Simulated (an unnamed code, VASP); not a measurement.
**Al36N36O (start site: O_i (void)) in two plane-wave programs**

Aim: how closely do two programs agree when they are given the same cell, functional and k mesh? The cell is taken from a series of runs on this material, whose earlier steps may have relaxed, scaled, displaced or heated it; both programs get it as it stands.

Main program and level: unnamed code; plane waves, with VASP 6.6.1 beside it; r2SCAN.

## 1. The starting structure

The cell holds 73 atoms: 36 Al, 36 N and 1 O. Cell: a = 9.320 Å, b = 9.320 Å, c = 9.956 Å, α = 90.0°, β = 90.0°, γ = 120.0°. It derives from AlN (AlN (P6_3mc)). Nearest the centre at fractional (0.667, 0.667, 0.345): O73 at 1.56 Å, Al17 at 2.03 Å, N53 at 2.03 Å, Al33 at 2.04 Å, N69 at 2.05 Å, Al21 at 2.25 Å, Al30 at 2.37 Å, N66 at 2.38 Å.

Coordinates:

```xyz
73
Lattice="9.3196 0.0000 0.0000 -4.6598 8.0710 0.0000 0.0000 0.0000 9.9565" Properties=species:S:1:pos:R:3 pbc="T T T"
Al    1.5750    0.8825    2.4836
Al    0.0152    1.7693    4.9661
Al    1.5738    0.8820    7.4613
Al    0.0172    1.7768    0.0050
Al    0.0260    3.5784    2.4754
Al   -1.5405    4.4646    4.9664
Al   -0.0073    3.5525    7.4864
Al   -1.5447    4.4620    0.0083
Al   -1.5245    6.2631    2.4773
Al   -3.0958    7.1609    4.9671
Al   -1.5624    6.2478    7.4866
Al   -3.0890    7.1574    0.0055
Al    4.6854    0.8625    2.4794
Al    3.1255    1.7803    4.9652
Al    4.6737    0.9032    7.4811
Al    3.1265    1.7791    0.0135
Al    3.1123    3.5872    2.4800
Al    1.5433    4.3537    5.0854
Al    3.1433    3.5561    7.4799
Al    1.5696    4.4274    9.8799
Al    1.6245    6.2887    2.0111
Al   -0.0971    7.1959    5.0841
Al    1.5796    6.2657    7.4317
Al   -0.0172    7.1759    9.8833
Al    7.7955    0.8639    2.4734
Al    6.2330    1.7706    4.9671
Al    7.7919    0.9071    7.4484
Al    6.2367    1.7814    9.9560
Al    6.2270    3.5683    2.4875
Al    4.6738    4.4748    4.9659
Al    6.2270    3.5678    7.4605
Al    4.6846    4.4703    0.0002
Al    4.6692    6.2796    2.4741
Al    3.1477    7.1714    5.0180
Al    4.7065    6.2533    7.4489
Al    3.1870    7.1941    9.8186
N     1.5727    0.8848    4.3813
N     0.0276    1.7846    1.8977
N     1.5721    0.8837    9.3634
N     0.0296    1.7803    6.8597
N     0.0104    3.5574    4.3773
N    -1.5352    4.4648    1.9024
N    -0.0079    3.5615    9.3643
N    -1.5376    4.4632    6.8670
N    -1.5530    6.2636    4.3785
N    -3.0742    7.1589    1.8987
N    -1.5578    6.2471    9.3651
N    -3.0764    7.1630    6.8606
N     4.6728    0.8630    4.3847
N     3.1345    1.7807    1.9081
N     4.6752    0.9055    9.3635
N     3.1282    1.7770    6.8626
N     3.1027    3.5830    4.3863
N     1.5691    4.4404    1.8154
N     3.1440    3.5602    9.3616
N     1.5652    4.4213    6.9669
N     1.4339    6.1879    4.9196
N    -0.0014    7.1633    1.8218
N     1.5747    6.2666    9.3814
N    -0.0216    7.1717    6.9649
N     7.7901    0.8874    4.3933
N     6.2381    1.7691    1.8985
N     7.7856    0.9257    9.3235
N     6.2273    1.7767    6.8623
N     6.2201    3.5668    4.3810
N     4.6767    4.4738    1.8995
N     6.2270    3.5705    9.3615
N     4.6793    4.4606    6.8610
N     4.6869    6.2692    4.3919
N     3.2322    7.2183    1.7042
N     4.7156    6.2430    9.3240
N     3.1664    7.1780    6.9329
O     2.0967    6.5448    3.6613
```

## 2. VASP: single point, r2SCAN

A single point takes one fixed geometry, so differences don't come from the geometry; what else differs is listed under the comparison.

Lines of VASP's logs that name or quote its potential files are left out.

Contents of INCAR:

```
SYSTEM = Al36N36O
PREC = Accurate
ENCUT = 580
EDIFF = 1E-06
NELM = 120
ISMEAR = -1
SIGMA = 0.01
LREAL = Auto
ALGO = Normal
METAGGA = R2SCAN
LASPH = .TRUE.
NBANDS = 200
LORBIT = 11
LWAVE = .FALSE.
LCHARG = .FALSE.
ISIF = 2
ISYM = 0
GGA_COMPAT = .FALSE.
EFERMI = MIDGAP
LMIXTAU = .TRUE.
KPAR = 4
```

Contents of POSCAR:

```
Al36N36O
1.0
    9.3195655359      0.0000000860      0.0000000000
   -4.6597828424      8.0709804634      0.0000000000
    0.0000000000      0.0000000000      9.9564777190
Al N O
36 36 1
Direct
    0.2236697610      0.1093478158      0.2494430085
    0.1112397630      0.2192196694      0.4987806147
    0.2235122238      0.1092744208      0.7493943904
    0.1119150371      0.2201466275      0.0005052791
    0.2244769613      0.4433670644      0.2486242448
    0.1112914579      0.5531686896      0.4988151092
    0.2192983772      0.4401540907      0.7519080284
    0.1106717312      0.5528497454      0.0008370586
    0.2244215631      0.7760037565      0.2488123357
    0.1114366774      0.8872406205      0.4988846204
    0.2194072243      0.7741118118      0.7519302185
    0.1119509795      0.8868080878      0.0005565669
    0.5561835008      0.1068667241      0.2490191189
    0.4456560982      0.2205745580      0.4986894045
    0.5574472905      0.1119096157      0.7513803599
    0.4456895697      0.2204314102      0.0013551478
    0.5561803023      0.4444610422      0.2490814485
    0.4353123976      0.5394259707      0.5107621782
    0.5575814905      0.4406030632      0.7512597722
    0.4426968823      0.5485614898      0.9923114188
    0.5638994448      0.7791788427      0.2019871066
    0.4353617800      0.8915711898      0.5106290180
    0.5576558802      0.7763248721      0.7464202470
    0.4427105154      0.8891020153      0.9926455867
    0.8899849924      0.1070358492      0.2484195492
    0.7784952454      0.2193756370      0.4988847475
    0.8922828565      0.1123960524      0.7480931172
    0.7795593581      0.2207134167      0.9999522203
    0.8892229203      0.4421116760      0.2498392336
    0.7787199765      0.5544320018      0.4987635903
    0.8891862245      0.4420546909      0.7493064878
    0.7796024273      0.5538787336      0.0000155078
    0.8900304917      0.7780437049      0.2484950736
    0.7820268767      0.8885465591      0.5039941283
    0.8924047859      0.7747864835      0.7481486672
    0.7876434007      0.8913507689      0.9861505103
    0.2235688617      0.1096304177      0.4400453450
    0.1135151538      0.2211136992      0.1905991771
    0.2234378192      0.1094935044      0.9404345909
    0.1134671798      0.2205855469      0.6889656715
    0.2214984172      0.4407662619      0.4396467522
    0.1118676046      0.5531910228      0.1910706391
    0.2197886556      0.4412683696      0.9405203966
    0.1115052081      0.5529918521      0.6897002345
    0.2213913935      0.7760645628      0.4397646459
    0.1136285409      0.8869959092      0.1907029206
    0.2198588758      0.7740162436      0.9406019181
    0.1136514867      0.8874968967      0.6890623869
    0.5548588765      0.1069219580      0.4403847492
    0.4466553959      0.2206353294      0.1916414622
    0.5577464374      0.1121866239      0.9404388598
    0.4457420802      0.2201662566      0.6892557576
    0.5548863065      0.4439309665      0.4405523151
    0.4434492514      0.5501671432      0.1823287292
    0.5579110294      0.4411133188      0.9402491695
    0.4418443710      0.5477998771      0.6997365495
    0.5372042471      0.7666884673      0.4941089629
    0.4436194884      0.8875367247      0.1829745013
    0.5571900865      0.7764383370      0.9422378510
    0.4419714002      0.8885748269      0.6995330855
    0.8908683825      0.1099550572      0.4412520033
    0.7789495238      0.2191882542      0.1906817857
    0.8927488914      0.1146930109      0.9364258024
    0.7782578523      0.2201305129      0.6892339399
    0.8883845647      0.4419294254      0.4400163474
    0.7789715873      0.5543108078      0.1907814851
    0.8893591848      0.4423857628      0.9402423346
    0.7784290718      0.5526706762      0.6890981043
    0.8912861834      0.7767576156      0.4411063644
    0.7939960596      0.8943571469      0.1711672392
    0.8927427715      0.7735059116      0.9364730567
    0.7844401433      0.8893547021      0.6963217713
    0.6304348239      0.8109058835      0.3677300206
```

Contents of KPOINTS:

```
Points of the shifted mesh
8
Reciprocal
 0.2500000000  0.2500000000  0.2500000000 1
 0.2500000000  0.2500000000  0.7500000000 1
 0.2500000000  0.7500000000  0.2500000000 1
 0.2500000000  0.7500000000  0.7500000000 1
 0.7500000000  0.2500000000  0.2500000000 1
 0.7500000000  0.2500000000  0.7500000000 1
 0.7500000000  0.7500000000  0.2500000000 1
 0.7500000000  0.7500000000  0.7500000000 1
```

Potentials, in the order of the species: Al, N and O (PBE family, release 64).

Command:

```console
> mpirun -np 8 vasp_std
```

Numbers of over 12 decimals in the logs are rounded to 6 here.

What it wrote:

```text
[banner, memory and clock lines left out]
running    8 mpi-ranks, on    1 nodes
[...]
|                                                                             |
|           W    W    AA    RRRRR   N    N  II  N    N   GGGG   !!!           |
|           W    W   A  A   R    R  NN   N  II  NN   N  G    G  !!!           |
|           W    W  A    A  R    R  N N  N  II  N N  N  G       !!!           |
|           W WW W  AAAAAA  RRRRR   N  N N  II  N  N N  G  GGG   !            |
|           WW  WW  A    A  R   R   N   NN  II  N   NN  G    G                |
|           W    W  A    A  R    R  N    N  II  N    N   GGGG   !!!           |
|                                                                             |
|     For optimal performance we recommend to set                             |
|       NCORE = 2 up to number-of-cores-per-socket                            |
|     NCORE specifies how many cores store one orbital (NPAR=cpu/NCORE).      |
|     This setting can greatly improve the performance of VASP for DFT.       |
[...]
|               ----> ADVICE to this user running VASP <----                  |
|                                                                             |
|     You enforced a specific xc type in the INCAR file but a different       |
|     [... a line on the potential file left out ...]
|     I HOPE YOU KNOW WHAT YOU ARE DOING!                                     |
|                                                                             |

 LDA part: xc-table for (None), standard interpolation
 POSCAR, INCAR and KPOINTS ok, starting setup
[...]
entering main loop
       N       E                     dE             d eps       ncg     rms          rms(c)
DAV:   1     0.121063093635E+04    0.12106E+04   -0.15221E+05  3200   0.151E+03
DAV:   2    -0.703509014233E+03   -0.19141E+04   -0.18355E+04  3984   0.303E+02
DAV:   3    -0.852803459291E+03   -0.14929E+03   -0.14812E+03  3856   0.917E+01
DAV:   4    -0.855158686630E+03   -0.23552E+01   -0.23468E+01  3840   0.121E+01
[...]
DAV:  24    -0.696797103412E+03   -0.15873E-05   -0.14806E-06  2480   0.464E-03    0.530E-03
DAV:  25    -0.696797104962E+03   -0.15500E-05   -0.16307E-06  2288   0.327E-03    0.225E-03
DAV:  26    -0.696797105465E+03   -0.50311E-06   -0.30369E-07  1824   0.147E-03
   1 F= -.69679711E+03 E0= -.69679711E+03  d E =0.000000E+00
```

Hardware: 8 MPI ranks of Intel Xeon Platinum 8259CL at 2.50GHz (Skylake/Cascade Lake), shared host.

OUTCAR, selected parts (step 2):

```text
  FREE ENERGIE OF THE ION-ELECTRON SYSTEM (eV)
  ---------------------------------------------------
  free  energy   TOTEN  =      -696.7971054647 eV

  energy  without entropy=     -696.7971054647  energy(sigma->0) =     -696.79710546
```

The gap is read on the k-mesh alone, so it is an upper bound where the band edges lie off the mesh.

## 3. The unnamed code: single point, r2SCAN

The unnamed code runs on its PAW soft_1 files.

The same cell, functional, mesh and smearing now go to the unnamed code.

Contents of input.yaml:

```yaml
crystal:
  checkpoint: "../q0.relax.run"
  host: checkpoint
basis:
  ecutwfc: 500
  xc_grid: 2
hamiltonian:
  xc: r2scan
  pseudopotentials: { kind: paw, paw: { folder: soft_1 } }
kpoints:
  mp_grid: { grid: [2, 2, 2], shift: [0.5, 0.5, 0.5] }
scf:
  occupations: { method: fermi_dirac, width: 0.01 }
  max_iter: 60
output:
  forces: true
  eigenvalues: true
  charged_corrections:
    epsilon: [4.49, 4.49, 4.72]
    static_epsilon: [8.15, 8.15, 9.65]
    defect_position: [0.666667, 0.666667, 0.345]
  eigenstates: { localisation: true }
  populations: true
  band_densities: [{ bands: [v1, v1] }, { bands: [c1, c1] }]
  write_density: true
  write_potential: true
  volumetric_format: npy
checkpoint:
  read: "../q0.relax.run"
  write: "../q0.point.run"
  compress: false
  write_wavefunctions: false
  write_every: 100000
```

Command:

```console
> dft run input.yaml --threads 4 --pin off --max-ram 7536MiB --backend cpu --events-out ev --progress --plain --runs-dir out
```

What it wrote:

```text
crystal.checkpoint: the structure is that of <dir>, a `relax` run, at its step 19: its result, under r2scan at a charge of 0 e; 73 atoms read, 0 with a starting moment; crystal.structure_sha256 for this input is
Engine: dft, aarch64-unknown-linux-gnu
Pseudopotentials: kind: paw
Pseudopotential: Al, paw, valence charge 3, recommended cutoff 500 eV (meta_gga), soft_1/Al.paw
Pseudopotential: N, paw, valence charge 5, recommended cutoff 500 eV (meta_gga), soft_1/N.paw
Pseudopotential: O, paw, valence charge 6, recommended cutoff 500 eV (meta_gga), soft_1/O.paw
Functional definition: r2SCAN
  parameter k0 = 0.174
  parameter k1 = 0.065
  parameter a1 = 4.9479
  exchange = r2scan_x(k0 = k0, k1 = k1, a1 = a1)
  correlation = r2scan_c
Crystal: 73 atoms, lattice volume = 748.907 Å³
Basis set: ecut = 500 eV, 18913 PW (Γ), exchange–correlation on 144×144×150 points (8 copies of the dense FFT grid, shifted against one another)
Bands: 220, of which v1, the nominal top of the filled ones, is band 147 counted from 1 (146 counted from 0)
Symmetry: 1 space group operations
Space group: P1 (ITA 1), of the structure as read, at distance tolerance 9.1e-5 Å
k-points: 4 of 8 (time reversal used)
Non-local potential: Al, projectors of the file, l = 0: 2, l = 1: 2, l = 2: 1
Non-local potential: N, projectors of the file, l = 0: 2, l = 1: 2, l = 2: 1
Non-local potential: O, projectors of the file, l = 0: 2, l = 1: 2, l = 2: 1
PAW form: soft (Blöchl's): semilocal exchange-correlation on the pseudo side does not see the compensation charge
PAW frozen core: Al, regenerated for the run's functional (the file was generated under x = pbe(κ = 0.804, μ = 0.219515), c = pbe(β = 0.066725))
PAW frozen core: N, regenerated for the run's functional (the file was generated under x = pbe(κ = 0.804, μ = 0.219515), c = pbe(β = 0.066725))
PAW frozen core: O, regenerated for the run's functional (the file was generated under x = pbe(κ = 0.804, μ = 0.219515), c = pbe(β = 0.066725))
PAW one-centre angular grid: Al, 302 points (default); XC on 160 Gauss nodes
PAW one-centre angular grid: N, 302 points (default); XC on 160 Gauss nodes
PAW one-centre angular grid: O, 302 points (default); XC on 160 Gauss nodes
Initial density: read from a saved state, or passed on in memory by an earlier SCF of this step, an earlier step, the calling program or the single point that the run made first
Initial wavefunctions: pseudopotential atomic-orbital guess — the wavefunctions supplied were not used: k-point sampling differs
Functional: x = r2scan, c = r2scan; τ floored in thin density (d = 2e-4 eV/Å³)
iter 1 solved again at ethr=4.24e-6 eV; its pass at ethr=3.10e-3 eV (dr2=1.25e-2 eV) is discarded
SCF iter   1: F=—  HF=-33990.067108 eV  |F-HF|=—  |Δ(HF+E_count)|=         —  Δρ=1.47e-3  dr2=1.06e-2  dr2_τ=8.13e-4  ethr=4.24e-6  ⟨swp⟩=11.0  Hψ=6388  notcnv=0  defer=1
preconditioner: auto → Resta (q_TF=auto, 2.335 Å⁻¹)  ε∞=3.6  [insulator: Δε(μ)=5.318 eV  Ē_g=14.331 eV  σ=0.010 eV  W_gap=1.00  n_scr=156 (ndim 8)  ℏωp=23.3 eV  f_vac=0.000  D(μ)=0.00/eV (n_scr^D=0)  ε∞_Penn≈3.6]
SCF iter   2: F=—  HF=-33990.066403 eV  |F-HF|=—  |Δ(HF+E_count)|=   7.05e-4  Δρ=7.19e-4  dr2=1.69e-3  dr2_τ=1.90e-4  ethr=3.62e-6  ⟨swp⟩=3.0  Hψ=1651  notcnv=0  defer=123
SCF iter   3: F=—  HF=-33990.066909 eV  |F-HF|=—  |Δ(HF+E_count)|=   5.06e-4  Δρ=2.67e-4  dr2=3.05e-4  dr2_τ=2.11e-5  ethr=5.75e-7  ⟨swp⟩=1.0  Hψ=749  notcnv=0  defer=123
SCF iter   4: F=—  HF=-33990.067021 eV  |F-HF|=—  |Δ(HF+E_count)|=   1.13e-4  Δρ=3.88e-5  dr2=8.51e-6  dr2_τ=7.99e-7  ethr=1.04e-7  ⟨swp⟩=2.0  Hψ=1263  notcnv=0  defer=123
SCF iter   5: F=—  HF=-33990.066532 eV  |F-HF|=—  |Δ(HF+E_count)|=   4.89e-4  Δρ=2.40e-5  dr2=3.23e-6  dr2_τ=4.56e-7  ethr=2.90e-9  ⟨swp⟩=2.5  Hψ=1341  notcnv=0  defer=123
SCF iter   6: F=-33990.066532 eV  HF=-33990.066532 eV  |F-HF|=1.61e-8  |Δ(HF+E_count)|=   4.91e-7  Δρ=3.03e-6  dr2=4.97e-8  dr2_τ=7.18e-9  ethr=3.40e-11  ⟨swp⟩=13.0  Hψ=6534  notcnv=0
SCF 1 converged in 6 iterations: F = -33990.066532 eV  dr2 = 4.97e-8
  greatest PAW one-centre occupation: 0.877 electrons in one spin orbital (limit 2), on the O atom at site 72 (counted from 0), in its partial waves of l = 0
SCF converged after 6 iterations
Free energy (F): -33990.066532 eV
Harris-Foulkes:  -33990.066532 eV  (|F-HF|=1.61e-8)
Internal energy: -33990.066532 eV  (E = F + TS)
E sigma→0 (E₀):  -33990.066532 eV
Fermi energy:    9.843156 eV
--- Per-component energies (eV) ---
  E_band       = 421.093073
  E_kinetic    = 5871.124421
  E_local      = -8062.704318  (includes V_loc(G=0)·N_el)
  E_nonlocal   = 1623.993485
  E_hartree    = 3021.475828
  E_xc         = -3543.398553
  E_vxc        = -4354.353427  (∫ρ·V_xc dr)
  E_paw        = -21946.322667  (= ΣΔE_a)
  E_vpaw       = -933.272569  (= ΣTr[D̂ρ^β])
[...]
k-point 1: bands = [... 143 lower, 6.6620, 6.7864, 7.1297, 7.1795, 12.7985, 12.9551, 13.0681, 13.2011, ... 69 higher]
  k-point 2: bands = [... 143 lower, 6.7299, 6.8002, 7.0564, 7.1102, 12.5267, 12.8854, 12.9361, 13.1333, ... 69 higher]
  k-point 3: bands = [... 143 lower, 6.7390, 6.7967, 7.0687, 7.1123, 12.5042, 12.8696, 12.9357, 13.1504, ... 69 higher]
--- Löwdin populations: 73 sites ---
  site symbol       q [e]
     0     Al      1.8657
     1     Al      1.8659
     2      N      6.0681
     3      N      6.0698
     4     Al      1.8583
     5     Al      1.8596
     6      N      6.0632
     7      N      6.0725
     8     Al      1.8573
     9     Al      1.8570
    10      N      6.0708
    11      N      6.0702
    12     Al      1.8624
    13     Al      1.8580
    14      N      6.0774
    15      N      6.0660
    16     Al      1.8573
    17     Al      1.8663
    18      N      6.0712
    19      N      6.0697
    20     Al      1.8623
    21     Al      1.8597
    22      N      6.0772
    23      N      6.0725
[...]
65     Al      1.8008
    66      N      6.0658
    67      N      6.0780
    68     Al      1.8623
    69     Al      1.8617
    70      N      6.0787
    71      N      6.0750
    72      O      6.5442
  spilling = 0.008467 (of n_electrons = 294.000000)
--- Band densities, each state counted as filled ---
  window                                       electrons  max residual (eV)  cut levels
  bands: [v1, v1]                               2.000000             1.0e-9           0
  bands: [c1, c1]                               2.000000             1.7e-4           0
```

Elapsed: 97 s, on 4 threads of Arm Neoverse V1, shared host; peak memory 4 GiB.

Reading the cycles: dr2 is the Hartree energy of the density residual (eV), the measure of convergence; HF is the Harris–Foulkes estimate of the energy, which meets the free energy F at convergence.

## 4. Comparison

Known differences besides the potentials themselves: VASP keeps PBE cores, the unnamed code makes them for the functional; the cutoff is 500 eV in the unnamed code and 580 eV in VASP (PREC = Accurate, projectors in real space). Total energies have different zeros and are not compared.

Both answers:

```
              quantity  unnamed  VASP  difference
gap on the k mesh (eV)   5.325  5.355      -0.030
```

Forces on 8 of the 73 atoms, those with the largest forces and the largest differences (eV/Å; atoms numbered as in POSCAR):

```csv
atom,"unnamed code x, y, z","VASP x, y, z"
Al21,"0.030, -0.006, -0.020","0.040, -0.003, -0.009"
N54,"-0.045, 0.040, 0.034","-0.048, 0.037, 0.032"
N57,"0.011, -0.063, -0.043","-0.078, -0.112, 0.117"
N59,"0.050, -0.029, 0.034","0.053, -0.029, 0.033"
N60,"-0.047, 0.028, 0.041","-0.049, 0.031, 0.040"
N69,"0.048, -0.032, 0.028","0.049, -0.035, 0.027"
N72,"-0.053, 0.026, 0.002","-0.054, 0.026, -0.001"
O73,"0.015, 0.048, 0.053","0.095, 0.092, -0.103"
```

The forces differ by 18 meV/Å r.m.s., which is 58.5 % of the r.m.s. force of 0.031 eV/Å (both taken over all components). A gap on the mesh is an upper bound, since the band edges may lie between its points.

## 5. Summary of results

| Quantity | Value |
| --- | --- |
| r.m.s. force difference (single point, r2SCAN) | 18 meV/Å |

What this shows: The r.m.s. force difference is 18 meV/Å (single point, r2SCAN), beyond the 12 meV/Å picked in this series as the mark of a large difference. What causes the difference of the single point, r2SCAN pair stays open here. How closely two codes agree says nothing of how well the functional describes the real material.

[Lines on the potential files, build, host, timing and source positions are cut from VASP's logs without a mark.]

[Logs are printed without paths, hosts, clocks, repeated set-up lines and the standing remarks that a program may print on its own settings, such as how far it seeks lower states.]

[Hosts, paths, dates, database ids (printed as entryN), source tags and the programs' standing remarks are cut or masked in the printed files.]

[VASP runs that did not converge can be left out without a line of their own.]
